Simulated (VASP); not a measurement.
# Adsorption of H2Se on the (1 1 1) face of GaSb

Does H2Se stick to the (1 1 1) face of GaSb, and does it stay whole? The molecule starts over a hollow site, tilted. The start is a cell from a database of measured crystal structures.

Main program and level: VASP 6.6.1; PBE; plane waves and PAW (Sb, Ga), in the first sound run; inputs show where later runs differ.

Report form: the programs' logs are mostly left out.

The database entry behind the starting cell differs from later determinations by our own check (about 0.4 % long), so it need not match the best structure at ambient conditions.

## 1. The structure

The cell holds 16 atoms: 8 Sb and 8 Ga. Its edges and angles: a = 8.652 Å, b = 8.652 Å, c = 24.111 Å, α = 90.0°, β = 90.0°, γ = 120.0°. It derives from GaSb. the (1 1 1) slab of GaSb, cut from the database cell. Vacuum lies along c.

## 2. Relaxing the slab

The free atoms relax, while those held by selective dynamics keep their cut positions.

INCAR reads:

```
SYSTEM = GaSb
PREC = Normal
ENCUT = 300
EDIFF = 1E-05
NELM = 120
ISMEAR = 0
SIGMA = 0.05
LREAL = Auto
ALGO = Fast
GGA = PE
NBANDS = 48
LORBIT = 11
LWAVE = .FALSE.
LCHARG = .FALSE.
NCORE = 4
IBRION = 2
NSW = 40
ISIF = 2
EDIFFG = -0.03
POTIM = 0.4
MAXMIX = 40
IDIPOL = 3
LDIPOL = .TRUE.
DIPOL = 0.5 0.5 0.431
```

POSCAR reads:

```
GaSb
1.0
    8.6521585746      0.0000000000      0.0000000000
   -4.3260792873      7.4929891232      0.0000000000
    0.0000000000      0.0000000000     24.1114861836
Sb Ga
8 8
Selective dynamics
Direct
    0.5000000000      0.0000000000      0.3392574000  F F F
    0.5000000000      0.5000000000      0.3392574000  F F F
    0.0000000000      0.0000000000      0.3392574000  F F F
    0.0000000000      0.5000000000      0.3392574000  F F F
    0.6666666700      0.8333333300      0.4857530900  T T T
    0.6666666700      0.3333333300      0.4857530900  T T T
    0.1666666700      0.8333333300      0.4857530900  T T T
    0.1666666700      0.3333333300      0.4857530900  T T T
    0.1666666700      0.8333333300      0.3758813200  F F F
    0.1666666700      0.3333333300      0.3758813200  F F F
    0.6666666700      0.8333333300      0.3758813200  F F F
    0.6666666700      0.3333333300      0.3758813200  F F F
    0.3333333300      0.6666666700      0.5223770200  T T T
    0.3333333300      0.1666666700      0.5223770200  T T T
    0.8333333300      0.6666666700      0.5223770200  T T T
    0.8333333300      0.1666666700      0.5223770200  T T T
```

KPOINTS reads:

```
Automatic mesh
0
Gamma
2 2 1
0 0 0
```

Potentials, in the order of the species: Sb and Ga (PBE family, release 64).

Run with:

```
$ mpirun -np 4 vasp_std
```

Elapsed: 82 s, on 4 MPI ranks of Intel Xeon 6975P-C (Granite Rapids), shared host; peak memory 0.95 GiB; 5.4 min of CPU time.

The gap is read on the k-mesh alone, so it is an upper bound where the band edges lie off the mesh. The gap is under twice the smearing width, so the edge states are partly filled and the run can't tell a small gap from a semimetal. The data set Ga keeps the semicore shell frozen, which is cheaper and a little less accurate. The run keeps the 6 symmetry operations of its start, so it cannot find a distortion of lower symmetry.

Step by step:

| step | energy less that of the first step (eV) | largest force (eV/Å) |
| --- | --- | --- |
| 1 | 0.0000 | 0.9841 |
| 2 | -0.1277 | 0.6612 |
| 3 | -0.2554 | 0.3194 |
| 4 | -0.2824 | 0.2421 |
| 5 | -0.3202 | 0.0930 |
| 6 | -0.3213 | 0.1086 |
| 7 | -0.3212 | 0.1020 |
| 8 | -0.3244 | 0.0952 |
| 9 | -0.3326 | 0.0867 |
| 10 | -0.3449 | 0.0533 |
| 11 | -0.3518 | 0.0030 |

The atoms that moved most (Å):

| atom | dx | dy | dz | length |
| --- | --- | --- | --- | --- |
| Sb8 | 0.000 | 0.000 | 0.260 | 0.260 |
| Sb7 | 0.000 | 0.000 | 0.260 | 0.260 |
| Sb6 | 0.000 | 0.000 | 0.260 | 0.260 |
| Sb5 | 0.000 | 0.000 | 0.260 | 0.260 |
| Ga13 | 0.000 | 0.000 | 0.128 | 0.128 |
| Ga14 | 0.000 | 0.000 | 0.128 | 0.128 |
| Ga15 | 0.000 | 0.000 | 0.128 | 0.128 |
| Ga16 | 0.000 | 0.000 | 0.128 | 0.128 |

The relaxed structure:

```xyz
16
Lattice="8.6522 0.0000 0.0000 -4.3261 7.4930 0.0000 0.0000 0.0000 24.1115" Properties=species:S:1:pos:R:3
Sb    4.3261    0.0000    8.1800
Sb    2.1630    3.7465    8.1800
Sb    0.0000    0.0000    8.1800
Sb   -2.1630    3.7465    8.1800
Sb    2.1630    6.2442   11.9719
Sb    4.3261    2.4977   11.9719
Sb   -2.1630    6.2442   11.9719
Sb    0.0000    2.4977   11.9719
Ga   -2.1630    6.2442    9.0631
Ga    0.0000    2.4977    9.0631
Ga    2.1630    6.2442    9.0631
Ga    4.3261    2.4977    9.0631
Ga    0.0000    4.9953   12.7232
Ga    2.1630    1.2488   12.7232
Ga    4.3261    4.9953   12.7232
Ga    6.4891    1.2488   12.7232
```

A gap read on the k-mesh alone can miss the band edges.

This step gave:

```yaml
electronic_cycles: 117
electrons: 64
free_energy_toten: -53.1398 eV
energy_at_zero_smearing: -53.1319 eV
fermi_energy: -1.703 eV
metallic: no
dipole_moment: 0, 0, -0.5447 e·Å
gap_on_the_k_mesh: 0.05090 eV
least_direct_gap_on_the_k_mesh: 0.05090 eV
```

The run ended after 11 ionic steps, 0.352 eV below its first step, once the forces on the free atoms met EDIFFG = -0.03.

VASP counts the dipole in electrons times Å, so a positive number points the physical dipole along −c.

## 3. Potential and states of the slab

A static run writes the electrostatic potential without exchange and correlation (LVHAR), which is flat in the vacuum and gives the level to count from. The dipole correction cancels the field that unlike faces would set up across the vacuum.

INCAR reads:

```
SYSTEM = GaSb
PREC = Normal
ENCUT = 300
EDIFF = 1E-06
NELM = 120
ISMEAR = 0
SIGMA = 0.05
LREAL = Auto
ALGO = Fast
GGA = PE
NBANDS = 68
LORBIT = 11
LWAVE = .FALSE.
LCHARG = .TRUE.
IDIPOL = 3
LDIPOL = .TRUE.
DIPOL = 0.5 0.5 0.435
LVHAR = .TRUE.
LVACPOTAV = .TRUE.
LELF = .TRUE.
NEDOS = 1500
```

POSCAR reads:

```
GaSb
1.0
    8.6521585746      0.0000000000      0.0000000000
   -4.3260792873      7.4929891232      0.0000000000
    0.0000000000      0.0000000000     24.1114861836
Sb Ga
8 8
Direct
    0.5000000000      0.0000000000      0.3392574000
    0.5000000000      0.5000000000      0.3392574000
    0.0000000000      0.0000000000      0.3392574000
    0.0000000000      0.5000000000      0.3392574000
    0.6666666700      0.8333333300      0.4965245142
    0.6666666700      0.3333333300      0.4965245142
    0.1666666700      0.8333333300      0.4965245142
    0.1666666700      0.3333333300      0.4965245142
    0.1666666700      0.8333333300      0.3758813200
    0.1666666700      0.3333333300      0.3758813200
    0.6666666700      0.8333333300      0.3758813200
    0.6666666700      0.3333333300      0.3758813200
    0.3333333300      0.6666666700      0.5276838946
    0.3333333300      0.1666666700      0.5276838946
    0.8333333300      0.6666666700      0.5276838946
    0.8333333300      0.1666666700      0.5276838946
```

KPOINTS is that of step 2.

Run with:

```
$ mpirun -np 4 vasp_std
```

It took 30 s on 4 MPI ranks; peak memory 0.96 GiB.

This step gave:

```
electronic cycles              : 25
energy at zero smearing        : -53.1318 eV
dipole moment                  : 0, 0, -0.5459 e·Å
vacuum levels                  : 1.617, 3.141 eV
gap on the k-mesh              : 0.04980 eV
least direct gap on the k-mesh : 0.04980 eV
```

The density of states has structure finer than the step of the table below, so its rows give means over 0.5 eV, whole bins alone (the curve runs from -12.0 to 6.81 eV). Peaks (eV: height): total -2.45: 53.6, 2.31: 57.0, 4.47: 72.8, 4.78: 55.0; Sb s -10.77: 12.3, -9.94: 18.5, -9.50: 12.1, -8.67: 21.7; Sb p -2.52: 13.0, -2.01: 9.11, -1.18: 7.69, -0.80: 7.92; Sb d 2.31: 1.33, 3.96: 1.70, 4.47: 3.14, 5.61: 1.71; Ga s -6.89: 7.01, -6.64: 14.8, -5.62: 13.4, -5.31: 11.2.

Means over bins of 0.064 eV. Density of states against energy, zero at the valence-band top; means over each step; values in states/eV/cell:

| energy (eV) | total | Sb s | Sb p | Sb d | Ga s | Ga p |
| --- | --- | --- | --- | --- | --- | --- |
| -11.5 | 0.812 | 0.323 | 9.4e-4 | 2.0e-4 | 0.189 | 0.00715 |
| -11.0 | 4.04 | 1.69 | 0.0204 | 0.00106 | 0.789 | 0.103 |
| -10.5 | 2.15 | 0.904 | 0.0113 | 5.5e-4 | 0.417 | 0.0569 |
| -10.0 | 10.00 | 4.92 | 0.0429 | 0.00329 | 1.04 | 0.549 |
| -9.5 | 5.99 | 2.54 | 0.0536 | 0.00302 | 1.12 | 0.154 |
| -9.0 | 0.576 | 0.295 | 0.00418 | 1.9e-4 | 0.0434 | 0.0330 |
| -8.5 | 8.41 | 4.32 | 0.0582 | 0.00333 | 0.623 | 0.484 |
| -8.0 | 0 | 0 | 0 | 0 | 0 | 0 |
| -7.5 | 0 | 0 | 0 | 0 | 0 | 0 |
| -7.0 | 3.23 | 0.125 | 0.381 | 0.00995 | 1.54 | 0.122 |
| -6.5 | 5.77 | 0.299 | 0.628 | 0.0253 | 2.94 | 0.154 |
| -6.0 | 3.03 | 0.138 | 0.348 | 0.0101 | 1.36 | 0.128 |
| -5.5 | 11.3 | 1.15 | 1.21 | 0.0467 | 4.77 | 0.500 |
| -5.0 | 1.43 | 0.155 | 0.167 | 0.00322 | 0.423 | 0.102 |
| -4.5 | 1.12 | 0.150 | 0.149 | 0.00330 | 0.296 | 0.0972 |
| -4.0 | 5.10 | 0.732 | 0.693 | 0.0177 | 1.40 | 0.443 |
| -3.5 | 6.00 | 0.0316 | 1.45 | 0.0141 | 0.0596 | 1.42 |
| -3.0 | 4.95 | 0.0732 | 1.04 | 0.0171 | 0.337 | 0.939 |
| -2.5 | 19.3 | 0.125 | 4.75 | 0.0472 | 0.336 | 4.20 |
| -2.0 | 6.68 | 0.110 | 1.92 | 0.0295 | 0.187 | 1.63 |
| -1.5 | 3.53 | 0.0214 | 0.991 | 0.0157 | 0.0425 | 0.884 |
| -1.0 | 14.7 | 0.273 | 3.74 | 0.0711 | 0.465 | 2.74 |
| -0.5 | 7.73 | 0.132 | 2.34 | 0.0201 | 0.0560 | 0.988 |
| 0.0 | 9.08 | 0.166 | 1.49 | 0.0906 | 0.670 | 2.38 |
| 0.5 | 8.76 | 0.105 | 1.85 | 0.0778 | 0.642 | 1.43 |
| 1.0 | 4.13 | 0.238 | 0.308 | 0.121 | 0.373 | 0.577 |
| 1.5 | 9.99 | 0.453 | 1.01 | 0.257 | 1.13 | 1.39 |
| 2.0 | 1.26 | 0.0539 | 0.141 | 0.0299 | 0.149 | 0.172 |
| 2.5 | 13.7 | 0.533 | 1.37 | 0.367 | 1.26 | 2.18 |
| 3.0 | 2.07 | 1.4e-4 | 0.177 | 0.125 | 1.8e-4 | 0.639 |
| 3.5 | 13.0 | 0.420 | 1.46 | 0.303 | 0.820 | 1.70 |
| 4.0 | 20.4 | 0.317 | 1.71 | 0.688 | 0.530 | 2.86 |
| 4.5 | 22.6 | 0.309 | 2.04 | 0.900 | 0.283 | 3.60 |
| 5.0 | 25.5 | 0.366 | 1.50 | 0.911 | 0.347 | 3.59 |
| 5.5 | 11.8 | 0.179 | 1.11 | 0.496 | 0.141 | 2.14 |
| 6.0 | 3.63 | 0.0514 | 0.105 | 0.0475 | 0.0392 | 0.286 |
| 6.5 | 0 | 0 | 0 | 0 | 0 | 0 |

Zero at the Fermi level. Planar average of the electrostatic potential against height:

height (Å), planar average of the electrostatic potential (eV) and a bar from the least value:
```
        0        4.8 ##############################
        1        4.8 ##############################
        2        4.8 ##############################
        3        4.8 ##############################
        4        4.8 ##############################
        5        4.8 ##############################
        6        4.7 ##############################
        7        3.0 ###########################
        8      -10.6 ######
        9       -3.4 #################
       10        1.8 #########################
       11        0.6 #######################
       12      -14.1 
       13       -2.6 ##################
       14        2.4 ##########################
       15        3.2 ###########################
       16        3.3 ############################
       17        3.3 ############################
       18        3.3 ############################
       19        3.3 ############################
       20        3.3 ############################
       21        3.3 ############################
       22        3.3 ############################
       23        4.8 ##############################
       24        4.8 ##############################
```

Density of states in the PAW spheres, an atom over height of the layer and energy from the Fermi level.

Ten even steps from '_' (0.00 states/eV) to '@' (1.03 states/eV), each cell a mean:
```
..__..--
::::::##
==..____
++==____
##==--==
..______
____==--
==++**==
--++==--
__..____
____----
____....
::--::..
________
____..::
..--::==
--@@____
________
____--@@
____..==
________
________
```
Columns: height of the layer (Å) from 8.2 to 12.7 (not evenly spaced); rows upwards: energy from the Fermi level (eV) from -7.9 to 0.5.

Force by atom:

| atom | x (eV/Å) | y (eV/Å) | z (eV/Å) | size |
| --- | --- | --- | --- | --- |
| Sb1 | 0.0000 | 0.0000 | 0.0741 | 0.0741 |
| Sb2 | 0.0000 | 0.0000 | 0.0741 | 0.0741 |
| Sb3 | 0.0000 | 0.0000 | 0.0741 | 0.0741 |
| Sb4 | 0.0000 | 0.0000 | 0.0741 | 0.0741 |
| Sb5 | 0.0000 | 0.0000 | -0.0009 | 0.0009 |
| Sb6 | 0.0000 | 0.0000 | -0.0009 | 0.0009 |
| Sb7 | 0.0000 | 0.0000 | -0.0009 | 0.0009 |
| Sb8 | 0.0000 | 0.0000 | -0.0009 | 0.0009 |
| Ga9 | 0.0000 | 0.0000 | -0.0692 | 0.0692 |
| Ga10 | 0.0000 | 0.0000 | -0.0692 | 0.0692 |
| Ga11 | 0.0000 | 0.0000 | -0.0692 | 0.0692 |
| Ga12 | 0.0000 | 0.0000 | -0.0692 | 0.0692 |
| Ga13 | 0.0000 | 0.0000 | -0.0040 | 0.0040 |
| Ga14 | 0.0000 | 0.0000 | -0.0040 | 0.0040 |
| Ga15 | 0.0000 | 0.0000 | -0.0040 | 0.0040 |
| Ga16 | 0.0000 | 0.0000 | -0.0040 | 0.0040 |

ELF in the ca plane at fractional y = 0.333, with atoms of Sb and Ga within 0.2 Å of it. It is the smooth field of the valence electrons, not physical close to the nuclei.

Ten even steps from '0' (0.00) to '9' (0.84), each cell a mean:
```
00001256788776531012456765421000000000000000
00001357888776420001235665421000000000000000
00001357888776421002346665421000000000000000
00000135677887642125778876421000000000000000
00000012356899863368999986421000000000000000
00000000135899875689999986421000000000000000
00000000025788887899878886421000000000000000
00000000025777787899767886421000000000000000
00000000125788886799988886421000000000000000
00000001235899875589999986421000000000000000
00000013456889853358999876421000000000000000
00001245677887641124677775421000000000000000
00001357888776421001245665421000000000000000
00001357888776420001235665421000000000000000
00001246778877531013567775421000000000000000
00000123567888752247899876421000000000000000
00000001246899874579999986421000000000000000
00000000125788876799988986421000000000000000
00000000025777787899867886421000000000000000
00000000025787887899867886421000000000000000
00000000135899876699988986421000000000000000
00000012346899864479999986421000000000000000
00000124567888752246888876421000000000000000
```
Columns run along c (16.0 Å, from fractional 0.18 to 0.84 of the cell), rows up along a (8.7 Å). Atoms in or near the plane, at fractional coordinates: Sb at (0.50, 0.67), Sb at (0.50, 0.17), Ga at (0.38, 0.17), Ga at (0.38, 0.67).

Electrostatic potential energy in the ca plane at fractional y = 0.333, with atoms of Sb and Ga within 0.2 Å of it. With pseudopotentials it is smooth inside the atoms' cores, unlike the true potential.

Ten even steps from '0' (-43 eV) to '9' (3 eV), each cell a mean:
```
99999999999999988899999999988899999999999999
99999999999999888899999999988899999999999999
99999999999999988899999999988899999999999999
99999999999999998899999998888999999999999999
99999999999999998877899987668899999999999999
99999999999999997666689862014799999999999999
99999999999999985798578720000689999999999999
99999999999999985899668710000589999999999999
99999999999999986798578730000689999999999999
99999999999999997655789863115899999999999999
99999999999999998888999988778899999999999999
99999999999999988899999999888999999999999999
99999999999999888899999999988899999999999999
99999999999999888899999999988899999999999999
99999999999999988899999999888899999999999999
99999999999999998888999988888899999999999999
99999999999999998666799875336899999999999999
99999999999999986676578840002789999999999999
99999999999999985899668710000589999999999999
99999999999999985899678710000589999999999999
99999999999999986676688850002789999999999999
99999999999999998767899986457899999999999999
99999999999999998889999998888999999999999999
```
Columns run along c (16.0 Å, from fractional 0.10 to 0.77 of the cell; values clipped at the 3rd and 97th percentile), rows up along a (8.7 Å). Atoms in or near the plane, at fractional coordinates: Sb at (0.50, 0.67), Sb at (0.50, 0.17), Ga at (0.38, 0.17), Ga at (0.38, 0.67).

Valence density in the ca plane at fractional y = 0.333, with atoms of Sb and Ga within 0.2 Å of it. It is the smooth field of the valence electrons, not physical close to the nuclei.

Ten even steps from '0' (-0.26 e/Å³) to '9' (0.38 e/Å³), each cell a mean:
```
44444444566776554445566665444444444444444444
44444444567766544444556655444444444444444444
44444444567776544444556655444444444444444444
44444444556776654455677765444444444444444444
44444444456777665557899865444444444444444444
44444444456777766679999975444444444444444444
44444444456765677789636985444444444444444444
44444444456754577799404885444444444444444444
44444444456765677789747975444444444444444444
44444444456787766678999975444444444444444444
44444444456777655556888765444444444444444444
44444444556776554445667665444444444444444444
44444444567776544444556655444444444444444444
44444444567766544444556655444444444444444444
44444444566776554445566665444444444444444444
44444444456777655556788765444444444444444444
44444444456787765568999875444444444444444444
44444444456776776689868975444444444444444444
44444444456754577799404985444444444444444444
44444444456764577799515985444444444444444444
44444444456777776689978975444444444444444444
44444444456787765567999865444444444444444444
44444444556777655456777765444444444444444444
```
Columns run along c (16.0 Å, from fractional 0.18 to 0.84 of the cell), rows up along a (8.7 Å). Atoms in or near the plane, at fractional coordinates: Sb at (0.50, 0.67), Sb at (0.50, 0.17), Ga at (0.38, 0.17), Ga at (0.38, 0.67).

The map of layer states is cut here 0.5 eV above the Fermi level, so it leaves out the states above that.

The vacuum levels are read from the flat parts of the potential; the two faces differ by 1.52 eV, the step that the slab's dipole of -0.546 e·Å makes.

VASP counts the dipole in electrons times Å, so a positive number points the physical dipole along −c.

The program found no field-free point at its default tolerance, but its printed level agrees with the flat part of the planar average.

## 4. The free molecule

This step: PBE; plane waves and PAW (Se, H) (VASP 6.6.1).

System of this step: H2Se. The cell holds 3 atoms: 1 Se and 2 H. Its edges and angles: a = 13.000 Å, b = 13.500 Å, c = 14.000 Å, α = 90.0°, β = 90.0°, γ = 90.0°. Vacuum lies along a, b and c.

The adsorption energy needs the molecule on its own, relaxed in a large box with the same cutoff and functional.

INCAR reads:

```
SYSTEM = H2Se
PREC = Normal
ENCUT = 300
EDIFF = 1E-05
NELM = 120
ISMEAR = 0
SIGMA = 0.01
LREAL = Auto
ALGO = Fast
GGA = PE
NBANDS = 10
LORBIT = 11
LWAVE = .FALSE.
LCHARG = .FALSE.
NCORE = 4
IBRION = 2
NSW = 40
ISIF = 2
EDIFFG = -0.03
POTIM = 0.4
MAXMIX = 40
ISYM = 0
```

POSCAR reads:

```
H2Se
1.0
   13.0000000000      0.0000000000      0.0000000000
    0.0000000000     13.5000000000      0.0000000000
    0.0000000000      0.0000000000     14.0000000000
Se H
1 2
Direct
    0.5522652300      0.4591897600      0.5138785800
    0.4477347700      0.4809786100      0.5605785700
    0.5334303700      0.5408102400      0.4394214300
```

KPOINTS reads:

```
Automatic mesh
0
Gamma
1 1 1
0 0 0
```

The projector-augmented-wave data sets are Se and H (PBE family, release 64).

Run with:

```
$ mpirun -np 4 vasp_gam
```

It took 18 s on 4 MPI ranks; peak memory 0.85 GiB; 69 s of CPU time.

Step by step:

| step | energy less that of the first step (eV) | largest force (eV/Å) |
| --- | --- | --- |
| 1 | 0.0000 | 1.2730 |
| 2 | -0.0405 | 0.7038 |
| 3 | -0.0490 | 0.1249 |
| 4 | -0.0490 | 0.1194 |
| 5 | -0.0502 | 0.1035 |
| 6 | -0.0523 | 0.0640 |
| 7 | -0.0524 | 0.0450 |
| 8 | -0.0523 | 0.0695 |
| 9 | -0.0525 | 0.0084 |

The atoms that moved most (Å):

| atom | dx | dy | dz | length |
| --- | --- | --- | --- | --- |
| H3 | -0.013 | -0.023 | 0.034 | 0.043 |
| H2 | 0.029 | 0.008 | -0.030 | 0.043 |
| Se1 | -0.016 | 0.015 | -0.004 | 0.022 |

Final coordinates:

```xyz
3
Lattice="13.0000 0.0000 0.0000 0.0000 13.5000 0.0000 0.0000 0.0000 14.0000" Properties=species:S:1:pos:R:3
Se    7.1632    6.2137    7.1906
H     5.8499    6.5013    7.8177
H     6.9215    7.2782    6.1861
```

Numbers from this step:

```
electronic cycles                                     : 58
electrons                                             : 8
free energy (TOTEN)                                   : -10.09 eV
gap between the highest filled and lowest empty level : 4.780 eV
```

The run ended after 9 ionic steps, 0.052 eV below its first step, once the forces on the free atoms met EDIFFG = -0.03.

Energy at zero smearing: -10.08564 eV.

(Part 1 of 3 ends here.)

[Lines on the potential files, build, host, timing and source positions are cut from VASP's logs without a mark.]

[Logs are printed without paths, hosts, clocks, repeated set-up lines and the standing remarks that a program may print on its own settings, such as how far it seeks lower states.]

[Hosts, paths, dates, database ids (printed as entryN), source tags and the programs' standing remarks are cut or masked in the printed files.]

[Runs that stopped without an error message from VASP are left out.]

[In band tables of VASP the shares of atoms and orbitals are scaled to a sum of 1 inside the atoms' spheres.]
